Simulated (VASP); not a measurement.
# VRu (Pm-3m) in VASP: single point with PBEsol

Aim: the single point of VRu with PBEsol.

Everything below comes from runs of VASP 6.6.1. Logs are shortened: lines on timing, memory, paths and dates and some standing lists are left out, and cuts for length are marked.

## Step 1: The cell of the first run

The structure is cubic, space group Pm-3m (No. 221). The conventional cell has a = 2.990 Å, b = 2.990 Å, c = 2.990 Å, α = 90.00°, β = 90.00°, γ = 90.00°. Within 3.4 Å of V (site symmetry m-3m) lie 8 Ru at 2.59 Å and 6 V at 2.99 Å. Ru (site symmetry m-3m) has 8 V at 2.59 Å and 6 Ru at 2.99 Å within 3.4 Å.

## Step 2: Single point, PBEsol, collinear spin, ferromagnetic start

The input, INCAR:

```
SYSTEM = VRu
PREC = Accurate
ENCUT = 520
EDIFF = 1E-6
ISMEAR = -1
SIGMA = 0.05
LREAL = .False.
LASPH = .True.
NELM = 150
ALGO = Normal
ISIF = 2
LWAVE = .False.
LCHARG = .True.
ISPIN = 2
MAGMOM = 1.5 0
LORBIT = 11
LMAXMIX = 4
GGA = PS
LELF = .True.
LVHAR = .True.
NBANDS = 24
```

The input, KPOINTS:

```
regular mesh
0
Gamma
  10 10 10
  0 0 0
```

The input, POSCAR:

```
VRu
1.0
    2.9900000000      0.0000000000      0.0000000000
    0.0000000000      2.9900000000      0.0000000000
    0.0000000000      0.0000000000      2.9900000000
V Ru
1 1
Direct
    0.5000000000      0.5000000000      0.5000000000
    0.0000000000      0.0000000000      0.0000000000
```

Potentials or basis: VASP PAW PBE potentials, release 64 (V_sv, Ru_pv).

The run is started by

```sh
cat potpaw_PBE.64/V_sv/POTCAR potpaw_PBE.64/Ru_pv/POTCAR > POTCAR
mpirun -np 1 vasp_std > vasp.out
```

OUTCAR:

```text
SYSTEM = VRu
   PREC = Accurate
   ENCUT = 520
   EDIFF = 1E-6
   ISMEAR = -1
   LREAL = .False.
   LASPH = .True.
   NELM = 150
   ISIF = 2
   ISPIN = 2
   LORBIT = 11
   GGA = PS

 ion  position               nearest neighbor table
   1  0.500  0.500  0.500-   2 2.59   2 2.59   2 2.59   2 2.59   2 2.59   2 2.59   2 2.59   2 2.59

   2  0.000  0.000  0.000-   1 2.59   1 2.59   1 2.59   1 2.59   1 2.59   1 2.59   1 2.59   1 2.59

  LATTYP: Found a simple cubic cell.
 ALAT       =     2.9900000000

  Lattice vectors:

 A1 = (   2.9900000000,   0.0000000000,   0.0000000000)
 A2 = (   0.0000000000,   2.9900000000,   0.0000000000)
 A3 = (   0.0000000000,   0.0000000000,   2.9900000000)

Analysis of symmetry for initial positions (statically):
=====================================================================
 Subroutine PRICEL returns:
 Original cell was already a primitive cell.

 Routine SETGRP: Setting up the symmetry group for a
 simple cubic supercell.

 Subroutine GETGRP returns: Found 48 space group operations
 (whereof 48 operations were pure point group operations)
 out of a pool of 48 trial point group operations.

The static configuration has the point symmetry O_h .

Analysis of symmetry for dynamics (positions and initial velocities):
=====================================================================
 Subroutine PRICEL returns:
 Original cell was already a primitive cell.

 Routine SETGRP: Setting up the symmetry group for a
 simple cubic supercell.

 Subroutine GETGRP returns: Found 48 space group operations
 (whereof 48 operations were pure point group operations)
 out of a pool of 48 trial point group operations.

The dynamic configuration has the point symmetry O_h .

Analysis of structural, dynamic, and magnetic symmetry:
=====================================================================
 Subroutine PRICEL returns:
 Original cell was already a primitive cell.

 Routine SETGRP: Setting up the symmetry group for a
 simple cubic supercell.

 Subroutine GETGRP returns: Found 48 space group operations
 (whereof 48 operations were pure point group operations)
 out of a pool of 48 trial point group operations.

The overall configuration has the point symmetry O_h .

 Subroutine INISYM returns: Found 48 space group operations
 (whereof 48 operations are pure point group operations),
 and found     1 'primitive' translations

----------------------------------------------------------------------------------------

                                     Primitive cell

  volume of cell :      26.7309

  direct lattice vectors                    reciprocal lattice vectors
     2.990000000  0.000000000  0.000000000     0.334448161  0.000000000  0.000000000
     0.000000000  2.990000000  0.000000000     0.000000000  0.334448161  0.000000000
     0.000000000  0.000000000  2.990000000     0.000000000  0.000000000  0.334448161

  length of vectors
     2.990000000  2.990000000  2.990000000     0.334448161  0.334448161  0.334448161

  position of ions in fractional coordinates (direct lattice)
     0.500000000  0.500000000  0.500000000
     0.000000000  0.000000000  0.000000000

  ion indices of the primitive-cell ions
   primitive index   ion index
                 1           1
                 2           2

----------------------------------------------------------------------------------------

 KPOINTS: regular mesh

Automatic generation of k-mesh.
 Grid dimensions read from file:
 generate k-points for:   10   10   10

 Generating k-lattice:

  Cartesian coordinates                     Fractional coordinates (reciprocal lattice)
     0.033444816  0.000000000  0.000000000     0.100000000  0.000000000  0.000000000
     0.000000000  0.033444816  0.000000000     0.000000000  0.100000000  0.000000000
     0.000000000  0.000000000  0.033444816     0.000000000  0.000000000  0.100000000

  Length of vectors
     0.033444816  0.033444816  0.033444816

  Shift w.r.t. Gamma in fractional coordinates (k-lattice)
     0.000000000  0.000000000  0.000000000

 Subroutine IBZKPT returns following result:
 ===========================================

 Found     56 irreducible k-points:

 Following reciprocal coordinates:
            Coordinates               Weight
  0.000000  0.000000  0.000000      1.000000
  0.100000  0.000000  0.000000      6.000000
  0.200000  0.000000  0.000000      6.000000
  0.300000  0.000000  0.000000      6.000000
  0.400000  0.000000  0.000000      6.000000
  0.500000  0.000000  0.000000      3.000000
[... 16 lines left out ...]
  0.200000  0.100000  0.100000     24.000000
  0.300000  0.100000  0.100000     24.000000
 [... further k-points ...]
   k-points           NKPTS =     56   k-points in BZ     NKDIM =     56   number of bands    NBANDS=     24
   number of dos      NEDOS =    301   number of ions     NIONS =      2
   total plane-waves  NPLWV =  13824
   dimension x,y,z NGX =    24 NGY =   24 NGZ =   24
   dimension x,y,z NGXF=    48 NGYF=   48 NGZF=   48
   ions per type =               1   1
   NGX,Y,Z   is equivalent  to a cutoff of  13.34, 13.34, 13.34 a.u.
   NGXF,Y,Z  is equivalent  to a cutoff of  26.69, 26.69, 26.69 a.u.
 SYSTEM =  VRu
   PREC   = accura    normal or accurate (medium, high low for compatibility)
   ISTART =      0    job   : 0-new  1-cont  2-samecut
   ICHARG =      2    charge: 1-file 2-atom 10-const
   ISPIN  =      2    spin polarized calculation?
   LNONCOLLINEAR =      F non collinear calculations
   LSORBIT =      F    spin-orbit coupling
   LASPH  =      T    aspherical Exc in radial PAW
   ENCUT  =  520.0 eV  38.22 Ry    6.18 a.u.   5.56  5.56  5.56*2*pi/ulx,y,z
   NELM   =    150;   NELMIN=  2; NELMDL= -5     # of ELM steps
   EDIFF  = 0.1E-05   stopping-criterion for ELM
   LREAL  =      F    real-space projection
   EDIFFG = 0.1E-04   stopping-criterion for IOM
   NSW    =      0    number of steps for IOM
   IBRION =     -1    ionic relax: 0-MD 1-quasi-New 2-CG
   NFREE  =      0    steps in history (QN), initial steepest desc. (CG)
   ISIF   =      2    stress and relaxation
   ISYM   =      2    0-nonsym 1-usesym 2-fastsym
   POTIM  = 0.5000    time-step for ionic-motion
   TEBEG  =    0.0;   TEEND  =   0.0 temperature during run
   PSTRESS=    0.0 pullay stress
   NELECT =      27.0000    total number of electrons
   NUPDOWN=      -1.0000    fix difference up-down
   EMIN   =  10.00;   EMAX   =-10.00  energy-range for DOS
   EFERMI =   0.00;   METHOD = LEGACY
   ISMEAR =    -1;   SIGMA  =   0.05  broadening in eV -4-tet -1-fermi 0-gaus
   EFERMI_NEDOS =   21; number of points for ismear=-14 and -15
   IALGO  =     38    algorithm
   IMIX   =      4    mixing-type and parameters
     AMIX     =   0.40;   BMIX     =  1.00
     AMIX_MAG =   1.60;   BMIX_MAG =  1.00
  volume/ion in A,a.u.               =      13.37        90.19
  Fermi-wavevector in a.u.,A,eV,Ry     =   1.642574  3.104014 36.709182  2.698049
  Thomas-Fermi vector in A             =   2.732853
   LORBIT       =     11    0 simple, 1 ext, 2 COOP (PROOUT), +10 PAW based schemes
   GGA     = PS    functional components
   LHFCALC =     F    Hartree Fock is set to
   AEXX    =    0.0000 exact exchange contribution
   IVDW    =     0    specifies the selected vdW correction
   LEPSILON=     F    determine dielectric tensor
   LRPA    =     F    only Hartree local field effects (RPA)
 spin polarized calculation
  energy-cutoff  :      520.00
  volume of cell :       26.73
 maximum number of plane-waves:       739
 NGX is ok and might be reduce to    24
   NGX = 11   NGY = 11   NGZ = 11

 number of electron      26.9999991 magnetization       0.0007760

 number of electron      26.9999991 magnetization      -0.0003008

 Free energy of the ion-electron system (eV)
  ---------------------------------------------------
  ext. energy  EPLUGINS =         0.00000000
  ---------------------------------------------------
  free energy    TOTEN  =       -20.23942234 eV

  energy without entropy =      -20.21302534  energy(sigma->0) =      -20.22622384

 E-fermi :  12.0271     XC(G=0): -13.7539

 val. band max:       11.9914608345   @ k =   0.5000   0.4000   0.0000
 cond. band min:      12.0311361065   @ k =   0.4000   0.2000   0.1000
 fundamental gap:      0.0396752720
 Fermi energy:        12.0271135533

 spin component 1

 k-point     1 :       0.0000    0.0000    0.0000
  band No.  band energies     occupation
      1     -52.5970      1.00000
      2     -31.1762      1.00000
      3     -31.1762      1.00000
      4     -31.1762      1.00000
      5     -26.4354      1.00000
      6     -26.4354      1.00000
[... 16 lines left out ...]
     23      29.8618      0.00000
     24      29.8618      0.00000

 k-point     2 :       0.1000    0.0000    0.0000
  band No.  band energies     occupation
      1     -52.5957      1.00000
      2     -31.1928      1.00000
      3     -31.1726      1.00000
      4     -31.1726      1.00000
      5     -26.4554      1.00000
      6     -26.4372      1.00000
[... 16 lines left out ...]
     23      29.2191      0.00000
     24      30.0105      0.00000

 k-point     3 :       0.2000    0.0000    0.0000
  band No.  band energies     occupation
      1     -52.5922      1.00000
      2     -31.2360      1.00000
      3     -31.1632      1.00000
      4     -31.1632      1.00000
      5     -26.5076      1.00000
      6     -26.4421      1.00000
[... 16 lines left out ...]
     23      28.5217      0.00000
     24      29.7845      0.00000
[... 514 lines left out ...]
 k-point    23 :       0.2000    0.1000    0.1000
  band No.  band energies     occupation
      1     -52.5893      1.00000
      2     -31.2350      1.00000
      3     -31.1816      1.00000
      4     -31.1752      1.00000
      5     -26.5102      1.00000
      6     -26.4566      1.00000
[... 16 lines left out ...]
     23      28.8339      0.00000
     24      29.9728      0.00000

 k-point    24 :       0.3000    0.1000    0.1000
  band No.  band energies     occupation
      1     -52.5848      1.00000
      2     -31.2907      1.00000
      3     -31.1699      1.00000
      4     -31.1692      1.00000
      5     -26.5651      1.00000
      6     -26.4622      1.00000
[... 16 lines left out ...]
     23      28.2355      0.00000
     24      29.7218      0.00000

 [... further k-points ...]

 spin component 2

 k-point     1 :       0.0000    0.0000    0.0000
  band No.  band energies     occupation
      1     -52.5973      1.00000
      2     -31.1762      1.00000
      3     -31.1762      1.00000
      4     -31.1762      1.00000
      5     -26.4356      1.00000
      6     -26.4356      1.00000
[... 16 lines left out ...]
     23      29.8617      0.00000
     24      29.8617      0.00000

 k-point     2 :       0.1000    0.0000    0.0000
  band No.  band energies     occupation
      1     -52.5960      1.00000
      2     -31.1928      1.00000
      3     -31.1726      1.00000
      4     -31.1726      1.00000
      5     -26.4557      1.00000
      6     -26.4375      1.00000
[... 16 lines left out ...]
     23      29.2190      0.00000
     24      30.0104      0.00000

 k-point     3 :       0.2000    0.0000    0.0000
  band No.  band energies     occupation
      1     -52.5925      1.00000
      2     -31.2360      1.00000
      3     -31.1632      1.00000
      4     -31.1632      1.00000
      5     -26.5079      1.00000
      6     -26.4424      1.00000
[... 16 lines left out ...]
     23      28.5216      0.00000
     24      29.7844      0.00000
[... 514 lines left out ...]
 k-point    23 :       0.2000    0.1000    0.1000
  band No.  band energies     occupation
      1     -52.5896      1.00000
      2     -31.2350      1.00000
      3     -31.1815      1.00000
      4     -31.1752      1.00000
      5     -26.5105      1.00000
      6     -26.4569      1.00000
[... 16 lines left out ...]
     23      28.8338      0.00000
     24      29.9727      0.00000

 k-point    24 :       0.3000    0.1000    0.1000
  band No.  band energies     occupation
      1     -52.5851      1.00000
      2     -31.2907      1.00000
      3     -31.1698      1.00000
      4     -31.1692      1.00000
      5     -26.5654      1.00000
      6     -26.4625      1.00000
[... 16 lines left out ...]
     23      28.2354      0.00000
     24      29.7217      0.00000

 [... further k-points ...]
[... 5 lines left out ...]
  --------------------------------------------------------------------------------------
  -------------------------------------------------------------------------------------
  Total       -0.8348571     -0.8348571     -0.8348571     -0.0000000     -0.0000000      0.0000000
  in kB      -50.0390618    -50.0390618    -50.0390618     -0.0000000     -0.0000000      0.0000000
  external PRESSURE =     -50.0390618 kB  Pullay stress =       0.0000000 kB

 VOLUME and BASIS-vectors are now :
 -----------------------------------------------------------------------------
  energy-cutoff  :      520.00
  volume of cell :       26.73
      direct lattice vectors                 reciprocal lattice vectors
     2.990000000  0.000000000  0.000000000     0.334448161  0.000000000  0.000000000
     0.000000000  2.990000000  0.000000000     0.000000000  0.334448161  0.000000000
     0.000000000  0.000000000  2.990000000     0.000000000  0.000000000  0.334448161

 POSITION                                       TOTAL-FORCE (eV/Angst)
 -----------------------------------------------------------------------------------
      1.49500      1.49500      1.49500         0.000000      0.000000      0.000000
      0.00000      0.00000      0.00000         0.000000      0.000000      0.000000
 -----------------------------------------------------------------------------------
    total drift:                                0.000000      0.000000     -0.000000

  FREE ENERGIE OF THE ION-ELECTRON SYSTEM (eV)
  ---------------------------------------------------
  free  energy   TOTEN  =       -20.2394223428 eV

  energy  without entropy=      -20.2130253449  energy(sigma->0) =      -20.22622384

 total charge

# of ion       s       p       d       tot
------------------------------------------
    1        2.334   6.266   3.008  11.608
    2        0.413   6.304   6.004  12.720
--------------------------------------------------
tot          2.746  12.569   9.012  24.328

 magnetization (x)

# of ion       s       p       d       tot
------------------------------------------
    1       -0.000  -0.000  -0.000  -0.000
    2        0.000  -0.000   0.000   0.000
--------------------------------------------------
tot         -0.000  -0.000  -0.000  -0.000
```

Wall time 56 s (1 thread of AMD EPYC 9R45 (Zen 5), shared host); peak memory 0.16 GiB.

What came out:

- Free energy: -20.2394 eV
- Pressure: -5.0 GPa
- Net moment: 0.00 μB per cell
- Valence electrons inside the program's atomic spheres: V 11.61; Ru 12.72

Levels at points of the mesh, in eV from the Fermi level:
Spin up:
| k point | band 11 | band 12 | band 13 | band 14 | band 15 | band 16 |
| --- | --- | --- | --- | --- | --- | --- |
| (0.00, 0.00, 0.00) | -2.14 | -2.14 | -2.14 | 0.62 | 0.62 | 2.24 |
| (0.50, 0.00, 0.00) | -2.31 | -2.31 | -1.89 | -0.93 | -0.41 | -0.41 |
| (0.50, 0.50, 0.00) | -3.83 | 0.17 | 0.30 | 0.78 | 0.78 | 0.85 |
| (0.50, 0.50, 0.50) | -2.21 | -2.21 | -2.21 | 0.26 | 0.26 | 1.59 |
Spin down:
```
           k point  band 10  band 11  band 12  band 13  band 14  band 15  band 16  band 17
(0.00, 0.00, 0.00)    -5.79    -2.14    -2.14    -2.14     0.62     0.62     2.24     2.24
(0.50, 0.00, 0.00)    -3.89    -2.31    -2.31    -1.89    -0.93    -0.41    -0.41     0.65
(0.50, 0.50, 0.00)    -3.83    -3.83     0.17     0.30     0.78     0.78     0.85     1.52
(0.50, 0.50, 0.50)    -4.29    -2.21    -2.21    -2.21     0.26     0.26     1.58     1.58
```

Caveat: the PAW data sets were made with another functional, which shifts forces and pressure a little.
